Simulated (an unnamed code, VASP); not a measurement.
# Cu3Au (Cu3Au, disordered fcc): VASP beside the unnamed code, part 2 of 2

One calculation is typed for both programs; each brings its own data sets. How far apart do they land? The cell is invented: As first built, before any earlier steps moved the atoms or strained the cell (in the runner's words): 2x2x2 conventional cells of the Cu type (32 atoms: 24 Cu, 8 Au); Cu/Au share their sites, one random draw; start lattice by linear mixing of the end members' cells; atoms moved at random by 0.02 A. It may not be a known or stable phase. Of the first pair: The structure shown is the start of the unnamed-code relaxation below; VASP solves that cell, so the two are compared at the walk's first step.

VASP 6.6.1 and the unnamed code.

So far. Step 3 (VASP: single point, PBE, start cell, pair 1): The run ends at a pressure of 10.84 GPa, with forces up to 3.1 eV/Å.

**5. The unnamed code: relaxation, PBE**

This run makes the geometry at which the two programs are then compared. The cell compared in this pair holds 437.34 Å³, against 414.74 Å³ for the pair before.

The structure compared here is the end of the unnamed-code relaxation.

This is the run of step 2 again, met here at its other cell.

**6. VASP: single point, PBE, relaxed cell, pair 2**

The same cell, functional, mesh and smearing now go to VASP, with its own data sets.

INCAR reads:

```
SYSTEM = Cu3Au
PREC = Accurate
ENCUT = 600
EDIFF = 1E-06
NELM = 120
ISMEAR = 1
SIGMA = 0.15
LREAL = Auto
ALGO = Normal
GGA = PE
NBANDS = 204
LASPH = .TRUE.
LORBIT = 11
LWAVE = .FALSE.
LCHARG = .FALSE.
ISIF = 2
GGA_COMPAT = .FALSE.
KPAR = 4
```

POSCAR reads:

```
Cu3Au
1.0
    7.3950080000     -0.0327000000      0.0092150000
   -0.0327000000      7.6737060000     -0.0057390000
    0.0092150000     -0.0057390000      7.7070150000
Cu Au
24 8
Direct
    0.9966600000      0.9982600000      0.0028200000
    0.0091300000      0.2471500000      0.2388500000
    0.2474800000      0.0070400000      0.2418000000
    0.2515600000      0.2586700000      0.0050100000
    0.2476100000      0.2470800000      0.4886000000
    0.0092100000      0.5071100000      0.9978000000
    0.0015400000      0.7546600000      0.2338000000
    0.2432900000      0.4924600000      0.2420900000
    0.2457800000      0.7453200000      0.9974000000
    0.9958200000      0.4917000000      0.5020200000
    0.9935000000      0.7431300000      0.7575800000
    0.2532100000      0.5010500000      0.7633100000
    0.4938900000      0.2495600000      0.2505900000
    0.7521700000      0.0093100000      0.2422000000
    0.7534900000      0.2555600000      0.0016300000
    0.5075200000      0.0045200000      0.4967100000
    0.5100500000      0.2518900000      0.7552400000
    0.7501300000      0.9914000000      0.7458500000
    0.7450800000      0.2438700000      0.4967600000
    0.4975200000      0.4972300000      0.9957900000
    0.7592400000      0.7496000000      0.9924000000
    0.5078100000      0.7447800000      0.7565300000
    0.7495800000      0.5079900000      0.7616600000
    0.7510900000      0.7440400000      0.5105500000
    0.9856200000      0.0003900000      0.4845300000
    0.9923200000      0.2612100000      0.7547700000
    0.2527100000      0.0004800000      0.7496600000
    0.2381300000      0.7375700000      0.4997600000
    0.5111400000      0.0096400000      0.9989400000
    0.5027800000      0.7517100000      0.2460100000
    0.7655300000      0.4932300000      0.2439400000
    0.5017400000      0.4847700000      0.5129800000
```

KPOINTS reads:

```
Automatic mesh
0
Gamma
3 3 3
0 0 0
```

PAW data sets: Cu and Au (PBE family, release 64).

The run is started by

```console
mpirun -np 4 vasp_std
```

The program printed:

```text
[... set-up lines as in an earlier step ...]
 entering main loop
       N       E                     dE             d eps       ncg     rms          rms(c)
DAV:   1     0.499057777045E+04    0.49906E+04   -0.15262E+05  5720   0.312E+03
DAV:   2     0.111327906263E+04   -0.38773E+04   -0.37350E+04  5712   0.799E+02
DAV:   3     0.305720178772E+02   -0.10827E+04   -0.99984E+03  5712   0.350E+02
DAV:   4    -0.127120352935E+03   -0.15769E+03   -0.13733E+03  8620   0.151E+02
[...]
DAV:  18    -0.115282554689E+03    0.26699E-05   -0.30128E-05  7072   0.690E-02    0.536E-03
DAV:  19    -0.115282555889E+03   -0.12001E-05   -0.65688E-06  5440   0.280E-02    0.386E-03
DAV:  20    -0.115282556393E+03   -0.50425E-06   -0.21745E-06  3120   0.227E-02
   1 F= -.11528256E+03 E0= -.11528228E+03  d E =-.829724E-03
```

Parts of OUTCAR (step 6):

```text
  Total        0.8641896      0.7783696      0.7728464      0.0432728      0.0002605     -0.0138381
  in kB        3.1659109      2.8515139      2.8312802      0.1585275      0.0009544     -0.0506950
  external PRESSURE =       2.9495683 kB  Pullay stress =       0.0000000 kB

 POSITION                                       TOTAL-FORCE (eV/Angst)
 -----------------------------------------------------------------------------------
      7.33769      7.62775      0.02519         0.004481      0.003721     -0.009031
      0.06164      1.89489      1.83949        -0.005894      0.000673      0.006898
      1.83211      0.04454      1.86580         0.004256     -0.007410      0.003633
      1.85188      1.97670      0.03945        -0.000896     -0.009181     -0.009803
      1.82750      1.88512      3.76651        -0.001425     -0.002994      0.009990
      0.06072      3.88539      7.68723        -0.005217     -0.005717      0.000012
     -0.01113      5.78965      1.79758        -0.002353     -0.001474      0.010199
      1.78526      3.76965      1.86521         0.007029      0.008292      0.007971
      1.80236      5.70561      7.68496         0.008123      0.008920      0.001033
      7.35264      3.73772      3.87543        -0.000203     -0.000241      0.000208
      7.32962      5.66573      5.84357         0.007127      0.008248     -0.008548
      1.86314      3.83225      5.88230        -0.000515     -0.000203     -0.011707
      3.64647      1.89746      1.93442         0.003738      0.002948     -0.000280
      5.56423      0.04546      1.87352        -0.003291     -0.008519      0.004859
[...]
-----------------------------------------------------------------------------------
    total drift:                               -0.006224     -0.001892     -0.002035

  FREE ENERGIE OF THE ION-ELECTRON SYSTEM (eV)
  ---------------------------------------------------
  free  energy   TOTEN  =      -115.2825563935 eV

  energy  without entropy=     -115.2817266698  energy(sigma->0) =     -115.28227982

[... 1 part as in an earlier step ...]

[... 2 further parts left out ...]
[key lines of the parts left out:]
E-fermi :   7.7368
```

The run ends at a pressure of 0.29 GPa, with forces up to 0.014 eV/Å.

**7. Differences**

What differs besides the data sets and the points named for the pairs above, as far as they apply: the data sets hold 608 valence electrons in the unnamed code (on its default PAW (the set named soft_2) files) and 352 in VASP; the cutoff is 420 eV in the unnamed code and 600 eV in VASP (PREC = Accurate, projectors in real space); the unnamed code's pressure holds a Pulay correction, VASP's none. Total energies have different zeros and are not compared.

Compared:

| quantity | unnamed code | VASP | difference |
| --- | --- | --- | --- |
| pressure (GPa) | 0.02 | 0.29 | -0.28 |

The largest component of a force difference here is 12 meV/Å.

**8. What came out**

```yaml
r_m_s_force_difference_single_point_pbe_start_cell_pair_1: 0.99 % of the r.m.s. force
difference_in_pressure_single_point_pbe_relaxed_cell_pair_2: -0.28 GPa
r_m_s_force_difference_single_point_pbe_relaxed_cell_pair_2: 6.0 meV/Å
```

**Reading.** The r.m.s. force difference is 6.0 meV/Å (single point, PBE, relaxed cell, pair 2), within the 12 meV/Å picked in this series as the mark of a large difference. The data sets hold unlike numbers of valence electrons (608 in the unnamed code and 352 in VASP), so part of the differences may come from the potentials. Such differences can come from data sets, numerical settings and the points named under the comparisons, not from the functional's error against experiment.

[Lines on the potential files, build, host, timing and source positions are cut from VASP's logs without a mark.]

[Logs are printed without paths, hosts, clocks, repeated set-up lines and the standing remarks that a program may print on its own settings, such as how far it seeks lower states.]

[Hosts, paths, dates, database ids (printed as entryN), source tags and the programs' standing remarks are cut or masked in the printed files.]

[VASP runs that did not converge can be left out without a line of their own.]
